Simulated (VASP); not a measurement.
# Gap, carriers and strain in CdCl2 (P-1), part 7 of 11

Wanted: where the band edges of CdCl2 lie, how heavy the carriers are and how strain moves the gap. The start is a computed cell from the Materials Project.

VASP 6.6.1, plane waves and PAW; the level of theory is named at each step.

So far, least gap on mesh and path (eV): step 3 (bands on a dense mesh, LDA) 3.40; step 5 (bands with spin-orbit coupling, LDA, spin-orbit coupling) 3.40; step 8 (bands on the mesh of the strain series, LDA) 3.40; step 10 (bands of the strained cell, strain hydrostatic -0.5 %, LDA) 3.42.

## Step 12: Bands of the strained cell, strain hydrostatic 0.5 %

Level of this step: LDA; plane waves and PAW (Cd, Cl) (VASP).

INCAR

```
SYSTEM = CdCl2
PREC = Accurate
ENCUT = 400
EDIFF = 1E-06
NELM = 100
ISMEAR = 0
SIGMA = 0.02
LREAL = .FALSE.
ALGO = Normal
GGA = CA
NBANDS = 26
LORBIT = 11
LWAVE = .FALSE.
LCHARG = .FALSE.
KPAR = 4
ISIF = 2
```

POSCAR

```
CdCl2
1.0
    3.8769060900      0.0000000000      0.0000000000
    1.9257609000      3.3651168750      0.0000000000
    0.6478973700      0.4734514800      6.1962802650
Cd Cl
1 2
Direct
    0.5000000000      0.5000000000      0.0000000000
    0.8120945180      0.8024340655      0.2212300495
    0.1879054820      0.1975659345      0.7787699505
```

KPOINTS

```
Automatic mesh
0
Gamma
8 8 6
0 0 0
```

KPOINTS_OPT

```
Line mode
16
Line-mode
Reciprocal
  0.00000000   0.00000000   0.50000000 X
  0.00000000   0.00000000   0.00000000 GAMMA

  0.00000000   0.00000000   0.00000000 GAMMA
  0.50000000   0.00000000   0.00000000 Y

  0.50000000   0.00000000   0.50000000 L
  0.00000000   0.00000000   0.00000000 GAMMA

  0.00000000   0.00000000   0.00000000 GAMMA
  0.00000000   0.50000000   0.00000000 Z

  0.00000000   0.50000000   0.50000000 N
  0.00000000   0.00000000   0.00000000 GAMMA

  0.00000000   0.00000000   0.00000000 GAMMA
  0.50000000   0.50000000   0.00000000 M

  0.50000000   0.50000000   0.50000000 R
  0.00000000   0.00000000   0.00000000 GAMMA
```

The projector-augmented-wave data sets are Cd and Cl (LDA family, release 64).

Run with:

```sh
> mpirun -np 4 vasp_std
```

The program printed:

```text
[... set-up lines as in an earlier step ...]
 entering main loop
       N       E                     dE             d eps       ncg     rms          rms(c)
DAV:   1     0.155291414614E+03    0.15529E+03   -0.10418E+04 10200   0.726E+02
DAV:   2    -0.803799180369E+00   -0.15610E+03   -0.14907E+03 12392   0.214E+02
DAV:   3    -0.970463829320E+01   -0.89008E+01   -0.88604E+01 12548   0.524E+01
DAV:   4    -0.978268720112E+01   -0.78049E-01   -0.78027E-01 12612   0.501E+00
[...]
DAV:  11    -0.918150212482E+01    0.25959E-05   -0.10890E-04 12520   0.965E-02    0.291E-02
DAV:  12    -0.918150277053E+01   -0.64571E-06   -0.12988E-05 12096   0.242E-02    0.750E-03
DAV:  13    -0.918150302905E+01   -0.25851E-06   -0.17140E-06 12004   0.120E-02
   1 F= -.91815030E+01 E0= -.91815030E+01  d E =-.411871E-18
 Start KPOINTS_OPT (optional k-point list driver)
k-point batch [1-112\112]
       N       E                     dE             ncg
DAV:   1     0.484546099985E+04   -0.37015E+05     5848
DAV:   2    -0.128144713485E+05   -0.17660E+05     6994
DAV:   3    -0.138490389854E+05   -0.10346E+04     7058
DAV:   4    -0.138585809357E+05   -0.95420E+01     7234
DAV:   5    -0.138587261465E+05   -0.14521E+00     7206
DAV:   6    -0.138587291521E+05   -0.30055E-02     7248
DAV:   7    -0.138587292223E+05   -0.70225E-04     7162
DAV:   8    -0.138587292238E+05   -0.15055E-05     5470
DAV:   9    -0.138587292240E+05   -0.22569E-06     4518
```

Run time: 38 s. Hardware: 4 MPI ranks of Intel Xeon 6975P-C (Granite Rapids), shared host; peak memory 1.8 GiB; 2.5 min of CPU time.

From OUTCAR (step 12):

```text
  Total       -1.2489898     -1.2840654     -0.5393444      0.0269316     -0.0016987      0.0021152
  in kB      -24.7544334    -25.4496160    -10.6895703      0.5337728     -0.0336684      0.0419218
  external PRESSURE =     -20.2978732 kB  Pullay stress =       0.0000000 kB

 POSITION                                       TOTAL-FORCE (eV/Angst)
 -----------------------------------------------------------------------------------
      2.90133      1.68256      0.00000        -0.000000     -0.000000      0.000000
      4.83704      2.80503      1.37080        -0.001813      0.000787      0.000704
      1.61352      1.03354      4.82548         0.001813     -0.000787     -0.000704
 -----------------------------------------------------------------------------------
    total drift:                                0.000000      0.000000      0.000000

  FREE ENERGIE OF THE ION-ELECTRON SYSTEM (eV)
  ---------------------------------------------------
  free  energy   TOTEN  =        -9.1815030290 eV

  energy  without entropy=       -9.1815030290  energy(sigma->0) =       -9.18150303

[... 2 parts as in an earlier step ...]

[... 1 further part left out ...]
[key lines of the parts left out:]
E-fermi :  -1.0104
```

The run ends at a pressure of -2.03 GPa, with forces up to 0.0021 eV/Å.

## Step 13: Strained cell, atoms relaxed, strain along x -0.5 %

INCAR: that of step 12 with these lines changed.

```diff
@@ -10,3 +10,3 @@
 GGA = CA
-NBANDS = 26
+NBANDS = 19
 LORBIT = 11
@@ -15,2 +15,5 @@
 KPAR = 4
+IBRION = 2
+NSW = 30
 ISIF = 2
+EDIFFG = -0.003
```

POSCAR

```
CdCl2
1.0
    3.8383299100      0.0000000000      0.0000000000
    1.9065991000      3.3483750000      0.0000000000
    0.6414506300      0.4710960000      6.1654530000
Cd Cl
1 2
Direct
    0.5000000000      0.5000000000      0.0000000000
    0.8119801272      0.8019492621      0.2241240807
    0.1880198728      0.1980507379      0.7758759193
```

KPOINTS is that of step 12.

Run with:

```sh
> mpirun -np 4 vasp_std
```

The program printed:

```text
[... set-up lines as in an earlier step ...]
 entering main loop
       N       E                     dE             d eps       ncg     rms          rms(c)
DAV:   1     0.157674554157E+03    0.15767E+03   -0.11050E+04  7488   0.999E+02
DAV:   2    -0.199448677984E+00   -0.15787E+03   -0.15335E+03  9072   0.268E+02
DAV:   3    -0.969019312655E+01   -0.94907E+01   -0.94606E+01  8709   0.674E+01
DAV:   4    -0.978994757349E+01   -0.99754E-01   -0.99720E-01  9755   0.726E+00
[...]
DAV:  11    -0.919798612442E+01    0.15388E-04   -0.11542E-04  8292   0.138E-01    0.240E-02
DAV:  12    -0.919799057043E+01   -0.44460E-05   -0.16279E-05  8098   0.309E-02    0.545E-03
DAV:  13    -0.919799055736E+01    0.13070E-07   -0.13331E-06  5861   0.155E-02
   1 F= -.91979906E+01 E0= -.91979906E+01  d E =-.919799E+01
[...]
N       E                     dE             d eps       ncg     rms          rms(c)
DAV:   1    -0.919804380926E+01   -0.53239E-04   -0.82767E-03  7502   0.430E-01    0.501E-02
DAV:   2    -0.919807148325E+01   -0.27674E-04   -0.30753E-04  9057   0.106E-01    0.162E-02
DAV:   3    -0.919807056488E+01    0.91837E-06   -0.26083E-06  9269   0.116E-02
   2 F= -.91980706E+01 E0= -.91980706E+01  d E =-.800075E-04
 trial-energy change:   -0.000080  1 .order   -0.000080   -0.000094   -0.000065
 step:   3.2545(harm=  3.2545)  dis= 0.00485  next Energy=    -9.198143 (dE=-0.153E-03)
[...]
N       E                     dE             d eps       ncg     rms          rms(c)
DAV:   1    -0.919801810224E+01    0.53381E-04   -0.41633E-02  7478   0.962E-01    0.110E-01
DAV:   2    -0.919815492468E+01   -0.13682E-03   -0.15314E-03  9069   0.236E-01    0.361E-02
DAV:   3    -0.919815070782E+01    0.42169E-05   -0.12988E-05  9545   0.258E-02    0.241E-02
DAV:   4    -0.919814926987E+01    0.14380E-05   -0.14519E-05  8282   0.207E-02    0.644E-03
DAV:   5    -0.919814923998E+01    0.29888E-07   -0.23043E-06  7603   0.890E-03
   3 F= -.91981492E+01 E0= -.91981492E+01  d E =-.158683E-03
[...]
reached required accuracy - stopping structural energy minimisation
```

Wall time 34 s (4 MPI ranks); peak memory 1.1 GiB.

OUTCAR, selected parts (step 13):

```text
  Total       -0.9750420     -1.0880726     -0.5364605      0.0257524     -0.0011756      0.0028262
  in kB      -19.7148074    -22.0002223    -10.8469332      0.5206987     -0.0237706      0.0571433
  external PRESSURE =     -17.5206543 kB  Pullay stress =       0.0000000 kB

 POSITION                                       TOTAL-FORCE (eV/Angst)
 -----------------------------------------------------------------------------------
      2.87246      1.67419      0.00000         0.000000      0.000000      0.000000
      4.78912      2.79146      1.38667        -0.001139      0.002585      0.000595
      1.59726      1.02801      4.77878         0.001139     -0.002585     -0.000595
 -----------------------------------------------------------------------------------
    total drift:                                0.000000      0.000000      0.000000

  FREE ENERGIE OF THE ION-ELECTRON SYSTEM (eV)
  ---------------------------------------------------
  free  energy   TOTEN  =        -9.1981492400 eV

  energy  without entropy=       -9.1981492400  energy(sigma->0) =       -9.19814924

[... 2 parts as in an earlier step ...]

[... 2 further parts left out ...]
[key lines of the parts left out:]
E-fermi :  -0.8269
```

Hardly anything moved in the relaxation; the energy changed by under 0.2 meV an atom.

## Step 14: Bands of the strained cell, strain along x -0.5 %

INCAR: that of step 13 with these lines changed.

```diff
@@ -10,3 +10,3 @@
 GGA = CA
-NBANDS = 19
+NBANDS = 26
 LORBIT = 11
@@ -15,5 +15,2 @@
 KPAR = 4
-IBRION = 2
-NSW = 30
 ISIF = 2
-EDIFFG = -0.003
```

POSCAR

```
CdCl2
1.0
    3.8383299100      0.0000000000      0.0000000000
    1.9065991000      3.3483750000      0.0000000000
    0.6414506300      0.4710960000      6.1654530000
Cd Cl
1 2
Direct
    0.5000000000      0.5000000000      0.0000000000
    0.8117312229      0.8020330021      0.2249102327
    0.1882687771      0.1979669979      0.7750897673
```

KPOINTS is that of step 13.

KPOINTS_OPT is that of step 12.

Run with:

```sh
> mpirun -np 4 vasp_std
```

The program printed:

```text
[... set-up lines as in an earlier step ...]
 entering main loop
       N       E                     dE             d eps       ncg     rms          rms(c)
DAV:   1     0.155056452194E+03    0.15506E+03   -0.10509E+04 10240   0.729E+02
DAV:   2    -0.868373687373E+00   -0.15592E+03   -0.14850E+03 12294   0.213E+02
DAV:   3    -0.971383353839E+01   -0.88455E+01   -0.88060E+01 12564   0.524E+01
DAV:   4    -0.979182185504E+01   -0.77988E-01   -0.77966E-01 12706   0.499E+00
[...]
DAV:  11    -0.919814868529E+01    0.46294E-05   -0.11196E-04 12518   0.997E-02    0.293E-02
DAV:  12    -0.919814896770E+01   -0.28241E-06   -0.13077E-05 12082   0.244E-02    0.808E-03
DAV:  13    -0.919814915314E+01   -0.18544E-06   -0.16800E-06 11628   0.120E-02
   1 F= -.91981492E+01 E0= -.91981492E+01  d E =-.101306E-13
 Start KPOINTS_OPT (optional k-point list driver)
k-point batch [1-112\112]
       N       E                     dE             ncg
DAV:   1     0.538966677935E+04   -0.36548E+05     5856
DAV:   2    -0.122694598545E+05   -0.17659E+05     6968
DAV:   3    -0.133038253419E+05   -0.10344E+04     7084
DAV:   4    -0.133131504248E+05   -0.93251E+01     7222
DAV:   5    -0.133132898731E+05   -0.13945E+00     7170
DAV:   6    -0.133132927090E+05   -0.28359E-02     7252
DAV:   7    -0.133132927744E+05   -0.65444E-04     7184
DAV:   8    -0.133132927758E+05   -0.13736E-05     5350
DAV:   9    -0.133132927760E+05   -0.20404E-06     4528
```

Wall time 34 s (4 MPI ranks); peak memory 1.8 GiB; 2.2 min of CPU time.

Parts of OUTCAR (step 14):

```text
  Total       -0.9667052     -1.0799995     -0.5325199      0.0257212     -0.0011078      0.0027991
  in kB      -19.5462418    -21.8369885    -10.7672558      0.5200693     -0.0223983      0.0565966
  external PRESSURE =     -17.3834954 kB  Pullay stress =       0.0000000 kB

 POSITION                                       TOTAL-FORCE (eV/Angst)
 -----------------------------------------------------------------------------------
      2.87246      1.67419      0.00000        -0.000000      0.000000      0.000000
      4.78912      2.79146      1.38667        -0.001162      0.002626      0.001073
      1.59726      1.02801      4.77878         0.001162     -0.002626     -0.001073
 -----------------------------------------------------------------------------------
    total drift:                                0.000000      0.000000      0.000000

  FREE ENERGIE OF THE ION-ELECTRON SYSTEM (eV)
  ---------------------------------------------------
  free  energy   TOTEN  =        -9.1981491531 eV

  energy  without entropy=       -9.1981491531  energy(sigma->0) =       -9.19814915

[... 2 parts as in an earlier step ...]

[... 1 further part left out ...]
[key lines of the parts left out:]
E-fermi :  -0.8875
```

The run ends at a pressure of -1.74 GPa, with forces up to 0.0031 eV/Å.

## Step 15: Strained cell, atoms relaxed, strain along x 0.5 %

INCAR: that of step 14 with these lines changed.

```diff
@@ -10,3 +10,3 @@
 GGA = CA
-NBANDS = 26
+NBANDS = 19
 LORBIT = 11
@@ -15,2 +15,5 @@
 KPAR = 4
+IBRION = 2
+NSW = 30
 ISIF = 2
+EDIFFG = -0.003
```

POSCAR

```
CdCl2
1.0
    3.8769060900      0.0000000000      0.0000000000
    1.9257609000      3.3483750000      0.0000000000
    0.6478973700      0.4710960000      6.1654530000
Cd Cl
1 2
Direct
    0.5000000000      0.5000000000      0.0000000000
    0.8119801272      0.8019492621      0.2241240807
    0.1880198728      0.1980507379      0.7758759193
```

KPOINTS is that of step 14.

Run with:

```sh
> mpirun -np 4 vasp_std
```

The program printed:

```text
[... set-up lines as in an earlier step ...]
 entering main loop
       N       E                     dE             d eps       ncg     rms          rms(c)
DAV:   1     0.157362189211E+03    0.15736E+03   -0.10956E+04  7448   0.995E+02
DAV:   2    -0.220518357333E+00   -0.15758E+03   -0.15309E+03  9035   0.267E+02
DAV:   3    -0.968768563525E+01   -0.94672E+01   -0.94375E+01  8711   0.673E+01
DAV:   4    -0.978871131154E+01   -0.10103E+00   -0.10099E+00  9759   0.728E+00
[...]
DAV:  11    -0.918862742582E+01    0.14621E-04   -0.11111E-04  8303   0.132E-01    0.237E-02
DAV:  12    -0.918863208445E+01   -0.46586E-05   -0.16400E-05  8088   0.312E-02    0.511E-03
DAV:  13    -0.918863207319E+01    0.11255E-07   -0.13067E-06  5729   0.152E-02
   1 F= -.91886321E+01 E0= -.91886321E+01  d E =-.918863E+01
[...]
N       E                     dE             d eps       ncg     rms          rms(c)
DAV:   1    -0.918869400823E+01   -0.61924E-04   -0.94053E-03  7490   0.455E-01    0.521E-02
DAV:   2    -0.918872541151E+01   -0.31403E-04   -0.34868E-04  9060   0.112E-01    0.169E-02
DAV:   3    -0.918872442507E+01    0.98645E-06   -0.29531E-06  9464   0.122E-02
   2 F= -.91887244E+01 E0= -.91887244E+01  d E =-.923519E-04
 trial-energy change:   -0.000092  1 .order   -0.000091   -0.000106   -0.000076
 step:   3.4784(harm=  3.4784)  dis= 0.00555  next Energy=    -9.188817 (dE=-0.185E-03)
[...]
N       E                     dE             d eps       ncg     rms          rms(c)
DAV:   1    -0.918864039692E+01    0.85015E-04   -0.56997E-02  7460   0.112E+00    0.130E-01
DAV:   2    -0.918882805701E+01   -0.18766E-03   -0.21010E-03  9093   0.276E-01    0.418E-02
DAV:   3    -0.918882233228E+01    0.57247E-05   -0.17676E-05  9474   0.300E-02    0.281E-02
DAV:   4    -0.918882033381E+01    0.19985E-05   -0.20965E-05  8320   0.246E-02    0.742E-03
DAV:   5    -0.918882027315E+01    0.60658E-07   -0.33243E-06  7823   0.106E-02
   3 F= -.91888203E+01 E0= -.91888203E+01  d E =-.188200E-03
[...]
reached required accuracy - stopping structural energy minimisation
```

Elapsed: 32 s, on 4 MPI ranks; peak memory 1.1 GiB; 2.1 min of CPU time.

OUTCAR, selected parts (step 15):

```text
  Total       -1.2117180     -1.1688612     -0.5445053      0.0263769     -0.0042809      0.0024628
  in kB      -24.2564803    -23.3985620    -10.9000459      0.5280187     -0.0856963      0.0493010
  external PRESSURE =     -19.5183627 kB  Pullay stress =       0.0000000 kB

 POSITION                                       TOTAL-FORCE (eV/Angst)
 -----------------------------------------------------------------------------------
      2.90133      1.67419      0.00000        -0.000000      0.000000      0.000000
      4.83714      2.79104      1.37628        -0.001536      0.000527      0.000309
      1.61343      1.02843      4.78918         0.001536     -0.000527     -0.000309
 -----------------------------------------------------------------------------------
    total drift:                                0.000000      0.000000     -0.000000

  FREE ENERGIE OF THE ION-ELECTRON SYSTEM (eV)
  ---------------------------------------------------
  free  energy   TOTEN  =        -9.1888202732 eV

  energy  without entropy=       -9.1888202732  energy(sigma->0) =       -9.18882027

[... 2 parts as in an earlier step ...]

[... 2 further parts left out ...]
[key lines of the parts left out:]
E-fermi :  -0.9103
```

Relaxation path:

```
step  energy less that of the first step (eV)  largest force (eV/Å)
   1                                   0.0000                0.0332
   2                                  -0.0001                0.0236
   3                                  -0.0002                0.0017
```

Final coordinates:

```cif
data_structure
_symmetry_space_group_name_H-M 'P 1'
_symmetry_Int_Tables_number 1
_cell_length_a 3.8769
_cell_length_b 3.8627
_cell_length_c 6.2173
_cell_angle_alpha 83.244
_cell_angle_beta 84.018
_cell_angle_gamma 60.095
_cell_volume 80.04
loop_
_atom_site_label
_atom_site_type_symbol
_atom_site_fract_x
_atom_site_fract_y
_atom_site_fract_z
_atom_site_occupancy
Cd1 Cd 0.50000 0.50000 0.00000 1
Cl2 Cl 0.81193 0.80214 0.22322 1
Cl3 Cl 0.18807 0.19786 0.77678 1
```

First to last step the energy falls by 0.000 eV; the largest move, 0.006 Å, is that of Cl3 and 1 other atom alike.

(Part 7 of 11 ends here.)

[Lines on the potential files, build, host, timing and source positions are cut from VASP's logs without a mark.]

[Logs are printed without paths, hosts, clocks, repeated set-up lines and the standing remarks that a program may print on its own settings, such as how far it seeks lower states.]

[Hosts, paths, dates, database ids (printed as entryN), source tags and the programs' standing remarks are cut or masked in the printed files.]

[In band tables of VASP the shares of atoms and orbitals are scaled to a sum of 1 inside the atoms' spheres.]

[Gaps and slopes under strain along one axis are those of the sampled path and mesh points; where strain splits equal valleys, another of them can be the edge.]
